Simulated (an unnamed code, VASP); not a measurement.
# Ca8C15F (F_C): VASP beside the unnamed code, part 2 of 2

Aim: how closely do two programs agree when they are given the same cell, functional and k mesh? The cell is taken from a series of runs on this material, whose earlier steps may have relaxed, scaled, displaced or heated it; both programs get it as it stands.

VASP 6.6.1 and the unnamed code.

So far. Step 2 (VASP: single point, PBE0): The run ends at a pressure of 1.80 GPa, with forces up to 0.96 eV/Å.

## (3) the unnamed code: single point, PBE0

Level of this step: the unnamed code beside VASP: Kohn-Sham DFT, plane waves, PBE0 (unnamed code).

The unnamed code runs on its default PAW (the set named soft_2) files.

The same cell, functional and mesh now go to the unnamed code.

Contents of input.yaml:

```yaml
crystal:
  checkpoint: "../qm1.relax.run"
  host: checkpoint
total_charge: -1
basis:
  ecutwfc: 420
  xc_grid: 2
hamiltonian:
  xc: pbe0
kpoints:
  mp_grid: { grid: [1, 1, 1] }
scf:
  occupations: { method: fixed }
  max_iter: 60
output:
  forces: true
  charged_corrections:
    epsilon: [[3.83, 0.0, 0.14], [0.0, 4.3, 0.0], [0.14, 0.0, 4.2]]
    static_epsilon: [[9.28, 0.0, -0.37], [0.0, 8.72, 0.0], [-0.37, 0.0, 9.73]]
    defect_position: [0.542315, 0.396922, 0.317993]
  eigenvalues: true
  eigenstates: { localisation: true }
  populations: true
checkpoint:
  read: "../qm1.relax.run"
  write: "../qm1.hyb.run"
  compress: false
  write_wavefunctions: false
  write_every: 100000
```

The run is started by

```
> dft run input.yaml --threads 4 --pin off --max-ram 9420MiB --backend cpu --events-out ev --progress --plain --runs-dir out
```

Numbers of over 12 decimals in the logs are rounded to 6 here.

Output:

```text
Warning: checkpoint.read: hamiltonian.xc differs: saved pbesol, current pbe0; the SCF iterates under this deck's functional from the saved state
crystal.checkpoint: the structure is that of <dir>, a `relax` run, at its step 10: its result, under pbesol at a charge of -1 e; 24 atoms read, 0 with a starting moment; this deck's functional is pbe0; crystal.structure_sha256 for this input is
Engine: dft, aarch64-unknown-linux-gnu
Pseudopotentials: kind: paw
Pseudopotential: Ca, paw, valence charge 10, recommended cutoff 420 eV (normal), Ca.paw
Pseudopotential: C, paw, valence charge 4, recommended cutoff 420 eV (normal), C.paw
Pseudopotential: F, paw, valence charge 7, recommended cutoff 420 eV (normal), F.paw
Functional definition: PBE0
  parameter a = 0.25
  parameter kappa = 0.804
  parameter beta = 0.066725
  exchange = (1 - a)*pbe_x(kappa = kappa, mu = beta*pi^2/3) + a*exact_x
  correlation = pbe_c(beta = beta)
davidson cushion auto → on  (no smearing: the cushion is to keep the highest requested band from converging to the state above it; pin scf.eigensolver.cushion to override)
Crystal: 24 atoms, lattice volume = 373.064 Å³
Basis set: ecut = 420 eV, 7267 PW (Γ), exchange–correlation on 120×120×108 points (8 copies of the dense FFT grid, shifted against one another)
Bands: 98, of which v1, the nominal top of the filled ones, is band 74 counted from 1 (73 counted from 0)
Symmetry: 1 space group operations
Space group: P1 (ITA 1), of the structure as read, at distance tolerance 7.2e-5 Å
k-points: 1
Non-local potential: Ca, projectors of the file, l = 0: 3, l = 1: 2, l = 2: 2
Non-local potential: C, projectors of the file, l = 0: 2, l = 1: 2, l = 2: 1
Non-local potential: F, projectors of the file, l = 0: 2, l = 1: 2, l = 2: 1
PAW form: soft (Blöchl's): semilocal exchange-correlation on the pseudo side does not see the compensation charge
PAW frozen core: Ca, regenerated for the run's functional, and the local potential with it (the file was generated under x = pbe(κ = 0.804, μ = 0.219515), c = pbe(β = 0.066725))
PAW frozen core: C, regenerated for the run's functional, and the local potential with it (the file was generated under x = pbe(κ = 0.804, μ = 0.219515), c = pbe(β = 0.066725))
PAW frozen core: F, regenerated for the run's functional, and the local potential with it (the file was generated under x = pbe(κ = 0.804, μ = 0.219515), c = pbe(β = 0.066725))
PAW one-centre angular grid: Ca, 110 points (default); XC on 64 Gauss nodes
PAW one-centre angular grid: C, 110 points (default); XC on 64 Gauss nodes
PAW one-centre angular grid: F, 110 points (default); XC on 64 Gauss nodes
Initial density: read from a saved state, or passed on in memory by an earlier SCF of this step, an earlier step, the calling program or the single point that the run made first
Initial wavefunctions: pseudopotential atomic-orbital guess
Functional: x = pbe(κ = 0.804, μ = 0.219515), c = pbe(β = 0.066725), warm-up for x = 0.75 pbe(κ = 0.804, μ = 0.219515) + 0.25 exact, c = pbe(β = 0.066725)
iter 1 solved again at ethr=2.76e-4 eV; its pass at ethr=1.00e-1 eV (dr2=4.09e-1 eV) is discarded
SCF iter   1: F=—  HF=-19098.306768 eV  |F-HF|=—  |Δ(HF+E_count)|=         —  Δρ=7.55e-3  dr2=2.87e-1  ethr=2.76e-4  ⟨swp⟩=10.0  Hψ=898  notcnv=0  reapply=1
preconditioner: auto → none  [insulator: Δε(μ)=1.362 eV  Ē_g=14.917 eV  n_scr=70 (ndim 8)  ℏωp=21.9 eV  f_vac=0.000]
SCF iter   2: F=—  HF=-19098.338829 eV  |F-HF|=—  |Δ(HF+E_count)|=   3.21e-2  Δρ=9.70e-3  dr2=9.08e-1  ethr=1.94e-4  ⟨swp⟩=5.0  Hψ=301  notcnv=0  recentre
SCF iter   3: F=—  HF=-19098.260927 eV  |F-HF|=—  |Δ(HF+E_count)|=   7.79e-2  Δρ=4.61e-3  dr2=1.62e-1  ethr=1.94e-4  ⟨swp⟩=5.0  Hψ=261  notcnv=0
iter 4 solved again at ethr=1.47e-6 eV; its pass at ethr=1.10e-4 eV (dr2=2.17e-3 eV) is discarded
SCF iter   4: F=—  HF=-19098.238206 eV  |F-HF|=—  |Δ(HF+E_count)|=   2.27e-2  Δρ=7.40e-4  dr2=1.90e-3  ethr=1.47e-6  ⟨swp⟩=5.0  Hψ=528  notcnv=0
eigensolver tolerance schedule: the retry pair's looser diagonalisation over-reported the residual by 0.14 of it (diagonalisation noise at 0.15 of the residual, at the tolerance the schedule requests for it); recorded, not acted on — ethr = c·dr2/N_el stays at c = 1.0e-1
SCF iter   5: F=—  HF=-19098.237936 eV  |F-HF|=—  |Δ(HF+E_count)|=   2.71e-4  Δρ=3.29e-4  dr2=3.48e-4  ethr=1.28e-6  ⟨swp⟩=4.0  Hψ=251  notcnv=0
SCF iter   6: F=-19098.237895 eV  HF=-19098.237926 eV  |F-HF|=3.16e-5  |Δ(HF+E_count)|=   9.19e-6  Δρ=1.40e-4  dr2=6.05e-5  ethr=2.35e-7  ⟨swp⟩=5.0  Hψ=251  notcnv=0
SCF 1 stopped early in 6 iterations: F = -19098.237895 eV  dr2 = 6.05e-5
  greatest PAW one-centre occupation: 0.995 electrons in one spin orbital (limit 2), on the Ca atom at site 3 (counted from 0), in its partial waves of l = 0
Initial density: handed on by an earlier stage of this run
Initial wavefunctions: those handed on with the density
Functional: x = 0.75 pbe(κ = 0.804, μ = 0.219515) + 0.25 exact, c = pbe(β = 0.066725)
Exchange kernel: α = 0.2500, full range, Wigner–Seitz truncation, v(0) = 1795.2428 eV·Å³, q-mesh 1×1×1, nearest image of the exchange supercell L = 7.69 Å, pair-density grid 36×36×32, without the augmentation charges, whose exchange is taken in its separable form (sized by the pseudopotential files, 45×48×45 at the most)
[...]
Frozen-core exchange: fock
SCF iter   1: F=—  HF=-19107.080261 eV  |F-HF|=—  |Δ(HF+E_count)|=         —  Δρ=6.67e-5  dr2=1.99e-5  ethr=2.48e-7  ⟨swp⟩=6.0  Hψ=277  notcnv=0
preconditioner: auto → none  [insulator: Δε(μ)=2.741 eV  Ē_g=11.781 eV  n_scr=70 (ndim 8)  ℏωp=17.4 eV  f_vac=0.000]
SCF iter   2: F=—  HF=-19107.080258 eV  |F-HF|=—  |Δ(HF+E_count)|=   2.94e-6  Δρ=2.52e-5  dr2=5.81e-6  ethr=1.28e-8  ⟨swp⟩=4.0  Hψ=270  notcnv=0
SCF iter   3: F=—  HF=-19107.080258 eV  |F-HF|=—  |Δ(HF+E_count)|=   6.32e-7  Δρ=1.21e-5  dr2=3.59e-6  ethr=3.24e-9  ⟨swp⟩=4.0  Hψ=253  notcnv=0
SCF iter   4: F=—  HF=-19107.080267 eV  |F-HF|=—  |Δ(HF+E_count)|=   9.64e-6  Δρ=1.88e-5  dr2=2.11e-6  ethr=8.71e-10  ⟨swp⟩=7.0  Hψ=357  notcnv=0
SCF iter   5: F=—  HF=-19107.080267 eV  |F-HF|=—  |Δ(HF+E_count)|=   4.43e-7  Δρ=5.57e-6  dr2=4.21e-7  ethr=8.71e-10  ⟨swp⟩=4.0  Hψ=244  notcnv=0
SCF iter   6: F=—  HF=-19107.080268 eV  |F-HF|=—  |Δ(HF+E_count)|=   1.23e-6  Δρ=9.02e-6  dr2=3.04e-7  ethr=4.25e-11  ⟨swp⟩=8.0  Hψ=389  notcnv=0
SCF iter   7: F=—  HF=-19107.080268 eV  |F-HF|=—  |Δ(HF+E_count)|=   1.58e-7  Δρ=5.71e-6  dr2=9.23e-8  ethr=4.25e-11  ⟨swp⟩=9.0  Hψ=332  notcnv=0
SCF iter   8: F=-19107.080268 eV  HF=-19107.080268 eV  |F-HF|=2.16e-8  |Δ(HF+E_count)|=   2.53e-8  Δρ=1.89e-6  dr2=2.60e-8  ethr=4.25e-11  ⟨swp⟩=9.0  Hψ=332  notcnv=0
SCF 3 converged in 8 iterations: F = -19107.080268 eV  dr2 = 2.60e-8
  Residual-converged pass: ⟨swp⟩=3.0  Hψ=196  notcnv=0  max |occ|·‖R‖ = 1.5e-6 eV (tolerance 1.5e-6 eV)  dr2=2.62e-8  dr2_onsite=2.35e-10  max |Δocc| = 0.0e0
hybrid outer 2: dexx = +1.724e-5 eV, tail = 5.72e-8 eV, Δε = 2.38e-3 eV (about 7.05e-5 eV left of the loop's levels), ΔF = 9.85e-3 eV/Å (tail 9.22e-4)
hybrid SCF converged: 2 outer / 16 inner (+6 warm-up), last move |dexx| = 1.72e-5 eV, tail = 5.72e-8 eV
Stability not checked: this state was not tested for a lower state beside it, because the functional holds exact exchange (a hybrid, or Hartree-Fock), whose exchange loop this test does not read (fock_operator; see scf.lower_state_search)
Free energy (F): -19107.080268 eV
Frozen-core exchange: fock
Harris-Foulkes:  -19107.080268 eV  (|F-HF|=2.16e-8)
Internal energy: -19107.080268 eV  (E = F + TS)
E sigma→0 (E₀):  -19107.080268 eV
Fermi energy:    5.354521 eV
--- Per-component energies (eV) ---
  E_band       = -1532.357251
  E_kinetic    = 3740.929406
  E_local      = -8103.034483  (includes V_loc(G=0)·N_el)
  E_nonlocal   = 993.229635
  E_hartree    = 2595.766264
  E_xc         = -1466.120751
  E_vxc        = -1824.497363  (∫ρ·V_xc dr)
  E_exx        = -447.164464  (= α·E_x^exact, valence–valence)
  E_paw        = -8545.014759  (= ΣΔE_a)
  E_vpaw       = -636.189083  (= ΣTr[D̂ρ^β])
  E_aug_tail   = 0.002083  (compensation charges beyond the density's cutoff)
  E_ewald      = -7874.224235
  E_core_change = -1.448964  (= ΣΔE_core)
  E_smearing   = -0.000000  (= −TS)
  E_closure    = 0.000000  (closes the sum)
  E_deformation_potential = -14.452976  (in the stress; not in F)
  Σ components = -19107.080268   (vs F -19107.080268, Δ=0.00e0)
--- Forces (eV/Å), atoms counted from 1 ---
  atom   1  Ca     0.13242235     0.09612507     0.12694377
  atom   2  Ca    -0.17295881    -0.09196564     0.15398156
  atom   3  Ca    -0.00160491     0.00748027    -0.02528892
  atom   4  Ca     0.05493953    -0.14724648     0.10953670
  atom   5  Ca    -0.01991942     0.02498741    -0.00309553
  atom   6  Ca    -0.07685448     0.18601592    -0.11809175
  atom   7  Ca    -0.09155280    -0.15204882    -0.09557243
  atom   8  Ca     0.21584143     0.01189614    -0.09688735
  atom   9  C      0.14110611    -0.70770224    -0.82437679
  atom  10  C      0.18835370    -0.75522776    -0.92564034
  atom  11  C      0.05683656    -0.76219163    -0.71362534
  atom  12  C      0.12486562    -0.73779767    -0.81579148
  atom  13  C      0.44994742    -0.78940407     0.63445813
  atom  14  C      0.30146101    -0.78165214     0.71003455
  atom  15  F     -0.14957462     0.29774910    -0.22875121
  atom  16  C      0.31248833    -0.77504882     0.78140933
  atom  17  C      0.06080519    -0.16600734     0.15694862
  atom  18  C     -0.30141754     0.76435684    -0.77003304
  atom  19  C     -0.35776891     0.77397527    -0.66348491
  atom  20  C     -0.33320466     0.71903868    -0.72680309
  atom  21  C     -0.02846767     0.76081410     0.76068172
  atom  22  C     -0.14435941     0.71836084     0.84440256
  atom  23  C     -0.14568362     0.70409461     0.85859469
  atom  24  C     -0.21578265     0.80158281     0.87031056
  max |Σ_I F_I| component: 1.84e-4 eV/Å
--- Charged-cell corrections in eV (Makov–Payne, q = -1.000 e, ε = [[3.830, 0.000, 0.140], [0.000, 4.300, 0.000], [0.140, 0.000, 4.200]] of the electrons, [[9.280, 0.000, -0.370], [0.000, 8.720, 0.000], [-0.370, 0.000, 9.730]] with the ions) ---
  F (periodic)     = -19107.080268  (uncorrected; the corrections below are reported, never added to it)
  E_corr1          = +0.703386  (monopole, q²α_M/2ε̄L, of the cell on which ε is isotropic)
  F Makov-Payne    = n/a  (the rows are of the electrons' constant alone; dft place-levels tells what screens the charge)
  no potential alignment in this run, which stands beside a crystal: run the host's input off dft write-host-input, and read the two finished runs by dft place-levels (neither reads a slab, a wire or a sheet, whose cell leaves a vacuum)
--- Band table (eV) ---
  k-point 0: bands = [... 70 lower, 3.1079, 3.2052, 5.2945, 5.3545, 8.0964, 8.5634, 8.9158, 9.2192, ... 20 higher]
--- Löwdin populations: 24 sites ---
  site symbol       q [e]
     0     Ca      8.3095
     1     Ca      8.3017
     2     Ca      8.3119
     3     Ca      8.3095
     4     Ca      8.3139
     5     Ca      8.2984
     6     Ca      8.3204
     7     Ca      8.3248
     8      C      4.7536
     9      C      4.7632
    10      C      4.7992
    11      C      4.7814
    12      C      4.7824
    13      C      4.7844
    14      F      7.4144
    15      C      4.7702
    16      C      5.1169
    17      C      4.7847
    18      C      4.8149
    19      C      4.7949
    20      C      4.7387
    21      C      4.7378
    22      C      4.7633
    23      C      4.7607
  spilling = 0.014522 (of n_electrons = 148.000000)
```

The job ended after 17 s (4 threads of Arm Neoverse V1, shared host; peak memory 0.65 GiB).

## (4) Comparison

Known differences besides the potentials themselves: exact exchange at q = 0 is treated differently, which shows on coarse meshes; VASP keeps PBE cores, the unnamed code makes them for the functional; fixed occupations in the unnamed code, narrow Gaussian smearing in VASP; the cutoff is 420 eV in the unnamed code and 520 eV in VASP (PREC = Accurate, projectors in real space); VASP takes a coarser grid for exact exchange (PRECFOCK = Fast). Total energies have different zeros and are not compared.

The two programs side by side:

```csv
quantity,unnamed code,VASP,difference
gap on the k mesh (eV),2.742,2.951,-0.209
```

Forces on 7 of the 24 atoms, those with the largest forces and the largest differences (eV/Å; atoms numbered as in POSCAR):

| atom | unnamed code x, y, z | VASP x, y, z |
| --- | --- | --- |
| C10 | 0.188, -0.755, -0.926 | 0.156, -0.585, -0.746 |
| C13 | 0.450, -0.789, 0.634 | 0.351, -0.611, 0.506 |
| C15 | 0.312, -0.775, 0.781 | 0.230, -0.596, 0.619 |
| C17 | -0.301, 0.764, -0.770 | -0.218, 0.593, -0.612 |
| C21 | -0.144, 0.718, 0.844 | -0.128, 0.555, 0.667 |
| C22 | -0.146, 0.704, 0.859 | -0.122, 0.540, 0.682 |
| C23 | -0.216, 0.802, 0.870 | -0.186, 0.638, 0.687 |

The forces differ by 108 meV/Å r.m.s., which is 27.2 % of the r.m.s. force of 0.396 eV/Å (both taken over all components). A gap on the mesh is an upper bound, since the band edges may lie between its points. The cell carries a charge of -1 e against a uniform background, so its pressure also hangs on how the neutralising background is counted, and in a defect's cell a gap may be the spacing between its levels.

## (5) Summary of results

```
r.m.s. force difference (single point, PBE0)         : 27 % of the r.m.s. force
difference in gap on the k mesh (single point, PBE0) : -0.21 eV
```

The r.m.s. force difference is 27 % of the r.m.s. force (single point, PBE0), beyond the 3 % picked in this series as the mark of a large difference. By the marks of this series, far apart in the single point, PBE0 pair: the r.m.s. force difference, 27 % of the r.m.s. force and the difference in gap on the k mesh, -0.21 eV. What causes the difference of the single point, PBE0 pair stays open here. How closely two codes agree says nothing of how well the functional describes the real material.

[Lines on the potential files, build, host, timing and source positions are cut from VASP's logs without a mark.]

[Logs are printed without paths, hosts, clocks, repeated set-up lines and the standing remarks that a program may print on its own settings, such as how far it seeks lower states.]

[Hosts, paths, dates, database ids (printed as entryN), source tags and the programs' standing remarks are cut or masked in the printed files.]

[VASP runs that did not converge can be left out without a line of their own.]
